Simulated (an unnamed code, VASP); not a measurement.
# Hf (Hafnium) in two plane-wave programs

One calculation is typed for both programs; each brings its own data sets. How far apart do they land? The cell is taken from a series of runs on this material, whose earlier steps may have relaxed, scaled, displaced or heated it; both programs get it as it stands.

Calculated with the unnamed code; plane waves, with VASP 6.6.1 beside it; PBEsol with D3(BJ).

## Step 1: Set-up

Symmetry: P6_3/mmc, No. 194, hexagonal system. The conventional cell has a = 3.119 Å, b = 3.119 Å, c = 4.951 Å, α = 90.00°, β = 90.00°, γ = 120.00°. Nearest to Hf lie 12 Hf at 3.06 to 3.12 Å.

## Step 2: unnamed code: single point, PBEsol with D3(BJ)

The unnamed code runs on its default PAW (the set named soft_2) files.

A single point takes one fixed geometry, so differences don't come from the geometry; what else differs is listed under the comparison.

Input file input.yaml:

```yaml
crystal:
  lattice:
    - [3.1190193575, 0.0, 0.0]
    - [-1.5595096787, 2.7011499984, 0.0]
    - [0.0, 0.0, 4.951007101]
  atoms:
    - { symbol: Hf, position: [0.3333333333, 0.6666666667, 0.25] }
    - { symbol: Hf, position: [0.6666666667, 0.3333333333, 0.75] }
kpoints:
  mp_grid: { grid: [12, 12, 8] }
hamiltonian:
  xc: pbesol
  dispersion: d3bj
scf:
  occupations: { method: gaussian, width: 0.1 }
  convergence: { dr2_threshold: 1.0e-08 }
output:
  forces: true
  eigenvalues: true
  stress: true
```

Launch:

```
$ dft run input.yaml --threads 4 --pin off --max-ram 8192MiB --backend cpu --events-out ev --progress --plain --runs-dir out
```

Numbers of over 12 decimals in the logs are rounded to 6 here.

Log:

```text
Warning: output.stress: scf.convergence.dr2_threshold = 1e-8 eV is looser than the 2e-10 eV advised for a printed stress (1e-10 eV for each atom of the cell: 2). What an SCF threshold leaves in a stress goes as its square root, and in the free energy as the threshold itself, and one threshold admits the most on a small cell: [figures from the program's tests cut] Set scf.convergence.dr2_threshold to 2e-10 eV or tighter. The threshold is an SCF's pass mark: one that does not reach it within its budget of iterations ends unconverged, or closes short of it on a stop that the run arms, and scf.convergence.dr2_threshold's page says what that costs each kind of run
Engine: dft, aarch64-unknown-linux-gnu
Pseudopotentials: kind: paw
Pseudopotential: Hf, paw, valence charge 26, recommended cutoff 420 eV (normal), Hf.paw
Functional definition: PBEsol
  exchange = pbesol_x
  correlation = pbesol_c
Crystal: 2 atoms, lattice volume = 41.712 Å³
Basis set: ecut = 420 eV, 809 PW (Γ), exchange–correlation on 48×48×72 points (8 copies of the dense FFT grid, shifted against one another)
Bands: 32, of which v1, the nominal top of the filled ones, is band 26 counted from 1 (25 counted from 0)
Symmetry: 24 space group operations
Space group: P63/mmc (ITA 194), of the structure as read, at distance tolerance 3.5e-5 Å
k-points: 95 of 1152
Non-local potential: Hf, projectors of the file, l = 0: 3, l = 1: 2, l = 2: 2, l = 3: 3
PAW form: soft (Blöchl's): semilocal exchange-correlation on the pseudo side does not see the compensation charge
PAW frozen core: Hf, regenerated for the run's functional, and the local potential with it (the file was generated under x = pbe(κ = 0.804, μ = 0.219515), c = pbe(β = 0.066725))
PAW one-centre angular grid: Hf, 590 points (default); XC on 64 Gauss nodes
Initial density: superposition of atomic densities (neutral atoms: chi_scale 0, normalization atom), corrected by the library's trained network
Initial wavefunctions: pseudopotential atomic-orbital guess
Functional: x = pbesol(κ = 0.804, μ = 0.123457), c = pbesol(β = 0.046)
SCF iter   1: F=—  HF=-31197.134256 eV  |F-HF|=—  |Δ(HF+E_count)|=         —  Δρ=3.35e-3  dr2=2.22e-3  ethr=1.77e-3  ⟨swp⟩=4.5  Hψ=10016  notcnv=0
preconditioner: auto → Kerker (q_TF=auto, 2.830 Å⁻¹)  [metal: Δε(μ)=0.018 eV  Ē_g=17.562 eV  σ=0.100 eV  W_gap=0.10  n_scr=22 (ndim 8)  ℏωp=39.8 eV  f_vac=0.000  D(μ)=1.48/eV (n_scr^D=8)]
SCF iter   2: F=—  HF=-31197.134669 eV  |F-HF|=—  |Δ(HF+E_count)|=   4.14e-4  Δρ=1.94e-3  dr2=6.83e-4  ethr=4.27e-6  ⟨swp⟩=2.0  Hψ=5747  notcnv=0
SCF iter   3: F=—  HF=-31197.134847 eV  |F-HF|=—  |Δ(HF+E_count)|=   1.77e-4  Δρ=8.16e-4  dr2=1.97e-4  ethr=1.31e-6  ⟨swp⟩=2.0  Hψ=4256  notcnv=0
SCF iter   4: F=—  HF=-31197.134796 eV  |F-HF|=—  |Δ(HF+E_count)|=   5.04e-5  Δρ=1.87e-4  dr2=9.99e-6  ethr=3.78e-7  ⟨swp⟩=2.0  Hψ=5338  notcnv=0
SCF iter   5: F=—  HF=-31197.134804 eV  |F-HF|=—  |Δ(HF+E_count)|=   7.53e-6  Δρ=4.07e-5  dr2=3.88e-7  ethr=1.92e-8  ⟨swp⟩=2.0  Hψ=5398  notcnv=0
SCF iter   6: F=—  HF=-31197.134804 eV  |F-HF|=—  |Δ(HF+E_count)|=   1.12e-7  Δρ=6.72e-6  dr2=1.21e-8  ethr=7.45e-10  ⟨swp⟩=2.8  Hψ=5465  notcnv=0
SCF iter   7: F=—  HF=-31197.134804 eV  |F-HF|=—  |Δ(HF+E_count)|=   2.39e-8  Δρ=3.36e-6  dr2=3.00e-9  ethr=1.92e-11  ⟨swp⟩=7.4  Hψ=13328  notcnv=0
SCF iter   8: F=-31197.134804 eV  HF=-31197.134804 eV  |F-HF|=6.91e-11  |Δ(HF+E_count)|=  7.31e-10  Δρ=7.37e-7  dr2=1.73e-10  ethr=5.77e-12  ⟨swp⟩=4.3  Hψ=10393  notcnv=0
SCF 1 converged in 8 iterations: F = -31197.134804 eV  dr2 = 1.73e-10
  greatest PAW one-centre occupation: 0.998 electrons in one spin orbital (limit 2), on the Hf atom at site 1 (counted from 0), in its partial waves of l = 0
SCF converged after 8 iterations
Free energy (F): -31197.134804 eV
Harris-Foulkes:  -31197.134804 eV  (|F-HF|=6.91e-11)
Internal energy: -31197.127385 eV  (E = F + TS)
E sigma→0 (E₀):  -31197.131094 eV
Entropy (-TS):   -0.007419 eV (-3.710 meV/atom)
Fermi energy:    21.341099 eV
--- Per-component energies (eV) ---
  E_band       = 154.198054
  E_kinetic    = 854.366671
  E_local      = -9776.998846  (includes V_loc(G=0)·N_el)
  E_nonlocal   = -2476.771169
  E_hartree    = 4626.730578
  E_xc         = -597.476116
  E_vxc        = -534.491036  (∫ρ·V_xc dr)
  E_paw        = -13616.056846  (= ΣΔE_a)
  E_vpaw       = 2834.630381  (= ΣTr[D̂ρ^β])
  E_aug_tail   = -0.000003  (compensation charges beyond the density's cutoff)
  E_ewald      = -10212.323194
  E_disp       = -1.100643  (pairwise vdW)
  E_core_change = 2.502183  (= ΣΔE_core)
  E_smearing   = -0.007419  (= −TS)
  E_closure    = 0.000000  (closes the sum)
  Σ components = -31197.134804   (vs F -31197.134804, Δ=0.00e0)
--- Forces (eV/Å), atoms counted from 1 ---
  atom   1  Hf    -0.00000000     0.00000000     0.00000000
  atom   2  Hf     0.00000000    -0.00000000     0.00000000
  max |Σ_I F_I| component: 3.70e-17 eV/Å
--- Stress (GPa, compression-positive) ---
       -0.008259       0.000000       0.000000
        0.000000      -0.008259       0.000000
        0.000000       0.000000       0.000645
  P = ⅓ Tr σ = -0.0053 GPa (-0.053 kbar)
--- Band table (eV; the first three rows and the last of 95) ---
  k-point 0: bands = [... 22 lower, 13.7047, 17.3682, 22.2288, 22.4913, 22.4913, 22.7619, 23.3833, 23.3833, ... 2 higher]
  k-point 1: bands = [... 22 lower, 13.8607, 17.3117, 21.9870, 22.4046, 22.4046, 22.6282, 23.2546, 23.2546, ... 2 higher]
  k-point 2: bands = [... 22 lower, 14.3098, 17.0783, 21.5303, 22.2730, 22.2795, 22.2795, 22.9533, 22.9533, ... 2 higher]
  k-point 94: bands = [... 22 lower, 19.4154, 19.4154, 19.7626, 19.7626, 21.2103, 21.2103, 23.9405, 23.9405, ... 2 higher]
```

The job ended after 2.2 s (4 threads of Arm Neoverse V1, shared host; peak memory 0.4 GiB).

Reading the cycles: dr2 is the Hartree energy of the density residual (eV), the measure of convergence; HF is the Harris–Foulkes estimate of the energy, which meets the free energy F at convergence.

The run ends at a pressure of -0.01 GPa.

## Step 3: VASP: single point, PBEsol with D3(BJ)

The same cell, functional, mesh and smearing now go to VASP, with its own data sets.

Lines of VASP's logs that name or quote its potential files are left out.

Input file INCAR:

```
SYSTEM = Hf
  ALGO = Fast
  EDIFF = 1E-6
  ENCUT = 520
  GGA = PS
  ISIF = 2
  ISMEAR = 0
  IVDW = 12
  LASPH = .True.
  LCHARG = .False.
  LREAL = .False.
  LWAVE = .False.
  NBANDS = 17
  NELM = 80
  PREC = Accurate
  SIGMA = 0.1
```

Input file POSCAR:

```
Hf
1.0
    3.1190193575      0.0000000000      0.0000000000
   -1.5595096787      2.7011499984      0.0000000000
    0.0000000000      0.0000000000      4.9510071010
Hf
2
Direct
    0.3333333333      0.6666666667      0.2500000000
    0.6666666667      0.3333333333      0.7500000000
```

Input file KPOINTS:

```
k-points
0
Gamma
  12 12 8
  0 0 0
```

Potentials, in the order of the species: Hf_pv (PBE family, release 64).

Launch:

```
$ mpirun -np 1 vasp_std > vasp.out
```

Log:

```text
[banner, memory and clock lines left out]
POSCAR found type information on POSCAR Hf
 POSCAR found :  1 types and       2 ions
|                                                                             |
|                                                                             |
|     You enforced a specific xc type in the INCAR file but a different       |
|     [... a line on the potential file left out ...]
|     I HOPE YOU KNOW WHAT YOU ARE DOING!                                     |
|                                                                             |

 LDA part: xc-table for (Slater+PW92), standard interpolation
 POSCAR, INCAR and KPOINTS ok, starting setup
 FFT: planning ... GRIDC
 FFT: planning ... GRID_SOFT
 FFT: planning ... GRID
 WAVECAR not read
 entering main loop
N       E                     dE             d eps       ncg     rms          rms(c)
DAV:   1     0.486329926394E+02    0.48633E+02   -0.11362E+04  3238   0.113E+03
DAV:   2    -0.199113619660E+02   -0.68544E+02   -0.66712E+02  4225   0.250E+02
DAV:   3    -0.216924315502E+02   -0.17811E+01   -0.17629E+01  4046   0.270E+01
DAV:   4    -0.217054599359E+02   -0.13028E-01   -0.13021E-01  4165   0.277E+00
DAV:   5    -0.217055827772E+02   -0.12284E-03   -0.12282E-03  4034   0.233E-01    0.687E+01
RMM:   6    -0.211846536371E+02    0.52093E+00   -0.40021E-01  3248   0.376E+00    0.410E+01
RMM:   7    -0.209996472855E+02    0.18501E+00   -0.90215E-01  3648   0.565E+00    0.199E+00
RMM:   8    -0.209917838766E+02    0.78634E-02   -0.76424E-02  3516   0.193E+00    0.170E-01
RMM:   9    -0.209926928172E+02   -0.90894E-03   -0.10371E-02  4403   0.658E-01    0.352E-01
RMM:  10    -0.209929414771E+02   -0.24866E-03   -0.17184E-03  4419   0.258E-01    0.820E-01
RMM:  11    -0.209928420053E+02    0.99472E-04   -0.18610E-04  4097   0.913E-02    0.503E-01
RMM:  12    -0.209927819246E+02    0.60081E-04   -0.99011E-05  3708   0.610E-02    0.160E-01
RMM:  13    -0.209927800800E+02    0.18446E-05   -0.13490E-05  4086   0.253E-02    0.114E-01
RMM:  14    -0.209927789781E+02    0.11019E-05   -0.39586E-06  3447   0.135E-02    0.583E-02
RMM:  15    -0.209927785071E+02    0.47107E-06   -0.49851E-06  3496   0.148E-02
   1 F= -.22093018E+02 E0= -.22089331E+02  d E =-.737452E-02
```

From OUTCAR (step 3):

```text
 ion  position               nearest neighbor table
   1  0.333  0.667  0.250-   2 3.06   2 3.06   2 3.06   2 3.06   2 3.06   2 3.06
   2  0.667  0.333  0.750-   1 3.06   1 3.06   1 3.06   1 3.06   1 3.06   1 3.06

----------------------------------------------------------------------------------------

  volume of cell :      41.7119

  direct lattice vectors                    reciprocal lattice vectors
     3.119019358  0.000000000  0.000000000     0.320613592  0.185106344  0.000000000
    -1.559509679  2.701149998  0.000000000     0.000000000  0.370212687  0.000000000
     0.000000000  0.000000000  4.951007101     0.000000000  0.000000000  0.201979108

 Following reciprocal coordinates:
            Coordinates               Weight
  0.000000  0.000000  0.000000      1.000000
  0.083333  0.000000  0.000000      6.000000
  0.166667  0.000000  0.000000      6.000000
  0.250000  0.000000  0.000000      6.000000
  0.333333  0.000000  0.000000      6.000000
  0.416667  0.000000  0.000000      6.000000
  0.500000  0.000000  0.000000      3.000000
  0.083333  0.083333  0.000000      6.000000
  0.166667  0.083333  0.000000     12.000000
  0.250000  0.083333  0.000000     12.000000
  0.333333  0.083333  0.000000     12.000000
  0.416667  0.083333  0.000000     12.000000
  0.166667  0.166667  0.000000      6.000000
  0.250000  0.166667  0.000000     12.000000
  0.333333  0.166667  0.000000     12.000000
  0.416667  0.166667  0.000000      6.000000
[...]
1     -25.4954      2.00000
      2     -25.1796      2.00000
      3     -25.1653      2.00000
      4     -24.9147      2.00000
      5     -24.7665      2.00000
      6     -24.7663      2.00000
      7       0.0270      2.00000
      8       3.2752      2.00000
      9       3.8808      2.00000
     10       4.1111      2.00000
     11       5.9408      0.00000
     12       6.0476      0.00000
     13       7.1027      0.00000
     14       8.4287      0.00000
     15       9.0634      0.00000
     16      10.0339      0.00000
     17      11.6783      0.00000

 k-point    14 :       0.2500    0.1667    0.0000
  band No.  band energies     occupation
      1     -25.3840      2.00000
      2     -25.3306      2.00000
      3     -25.2501      2.00000
      4     -25.0020      2.00000
      5     -24.8366      2.00000
      6     -24.8259      2.00000
      7       1.0923      2.00000
      8       3.3384      2.00000
      9       3.3689      2.00000
     10       4.0285      2.00000
     11       5.7207      0.00000
     12       6.1576      0.00000
     13       6.6845      0.00000
     14       9.1247      0.00000
     15      10.2262      0.00000
     16      11.3526      0.00000
     17      11.7185      0.00000

 k-point    15 :       0.3333    0.1667    0.0000
  band No.  band energies     occupation
      1     -25.4429      2.00000
      2     -25.2904      2.00000
      3     -25.2752      2.00000
      4     -25.0863      2.00000
      5     -24.9150      2.00000
      6     -24.8656      2.00000
      7       2.0135      2.00000
      8       2.9695      2.00000
      9       3.0482      2.00000
     10       4.1770      2.00000
     11       5.6441      0.00000
     12       6.2537      0.00000
     13       6.8251      0.00000
     14      10.0543      0.00000
     15      10.9986      0.00000
     16      11.7351      0.00000
     17      12.5416      0.00000

 k-point    16 :       0.4167    0.1667    0.0000
  band No.  band energies     occupation
      1     -25.4830      2.00000
      2     -25.3005      2.00000
      3     -25.2194      2.00000
      4     -25.1223      2.00000
      5     -24.9596      2.00000
      6     -24.8796      2.00000
      7       2.4017      2.00000
      8       2.8394      2.00000
      9       2.8972      2.00000
     10       4.2397      2.00000
     11       5.7020      0.00000
     12       6.0178      0.00000
     13       7.1680      0.00000
     14      10.8256      0.00000
     15      11.3802      0.00000
     16      11.7377      0.00000
     17      12.5714      0.00000

 [... further k-points ...]

------------------------ aborting loop because EDIFF is reached ----------------------------------------

 Edisp (eV)   -1.10024

 E8    (eV) :    -0.8308

  FORCE on cell =-STRESS in cart. coord.  units (eV):
  Direction    XX          YY          ZZ          XY          YZ          ZX
  --------------------------------------------------------------------------------------
  augment    33.55361    33.55361    32.98877     0.00000    -0.00000     0.00000
  -------------------------------------------------------------------------------------
  Total      -0.08523    -0.08523    -0.11552    -0.00000    -0.00000     0.00000
  in kB      -3.27356    -3.27356    -4.43726    -0.00000    -0.00000     0.00000
  external pressure =       -3.66 kB  Pullay stress =        0.00 kB

 VOLUME and BASIS-vectors are now :
 -----------------------------------------------------------------------------
  energy-cutoff  :      520.00
  volume of cell :       41.71
      direct lattice vectors                 reciprocal lattice vectors
     3.119019358  0.000000000  0.000000000     0.320613592  0.185106344  0.000000000
    -1.559509679  2.701149998  0.000000000     0.000000000  0.370212687  0.000000000
     0.000000000  0.000000000  4.951007101     0.000000000  0.000000000  0.201979108

 POSITION                                       TOTAL-FORCE (eV/Angst)
 -----------------------------------------------------------------------------------
     -0.00000      1.80077      1.23775        -0.000000      0.000000      0.000000
      1.55951      0.90038      3.71326         0.000000     -0.000000      0.000000
 -----------------------------------------------------------------------------------
    total drift:                               -0.000000      0.000000     -0.000000

  FREE ENERGIE OF THE ION-ELECTRON SYSTEM (eV)
  ---------------------------------------------------
  free  energy   TOTEN  =       -22.0930182481 eV

  energy  without entropy=      -22.0856437284  energy(sigma->0) =      -22.08933099

[... 8 further parts left out ...]
```

The run ends at a pressure of -0.37 GPa.

## Step 4: Comparison

Known differences besides the potentials themselves: the data sets hold 52 valence electrons in the unnamed code (on its default PAW (the set named soft_2) files) and 20 in VASP; the cutoff is 420 eV in the unnamed code and 520 eV in VASP; the unnamed code makes its cores anew for this functional, VASP keeps those of its PBE data sets. Total energies have different zeros and are not compared.

The two programs side by side:

```
      quantity  unnamed  VASP  difference
pressure (GPa)   -0.01  -0.37       +0.36
```

## Step 5: What came out

| Quantity | Value |
| --- | --- |
| difference in pressure (single point, PBEsol with D3(BJ)) | 0.36 GPa |

What this shows: The difference in pressure is 0.36 GPa (single point, PBEsol with D3(BJ)), within the 1 GPa picked in this series as the mark of a large difference. The data sets hold unlike numbers of valence electrons (52 in the unnamed code and 20 in VASP), so part of the differences may come from the potentials. Such differences can come from data sets, numerical settings and the points named under the comparisons, not from the functional's error against experiment.

[Lines on the potential files, build, host, timing and source positions are cut from VASP's logs without a mark.]

[Logs are printed without paths, hosts, clocks, repeated set-up lines and the standing remarks that a program may print on its own settings, such as how far it seeks lower states.]

[Hosts, paths, dates, database ids (printed as entryN), source tags and the programs' standing remarks are cut or masked in the printed files.]

[VASP runs that did not converge can be left out without a line of their own.]
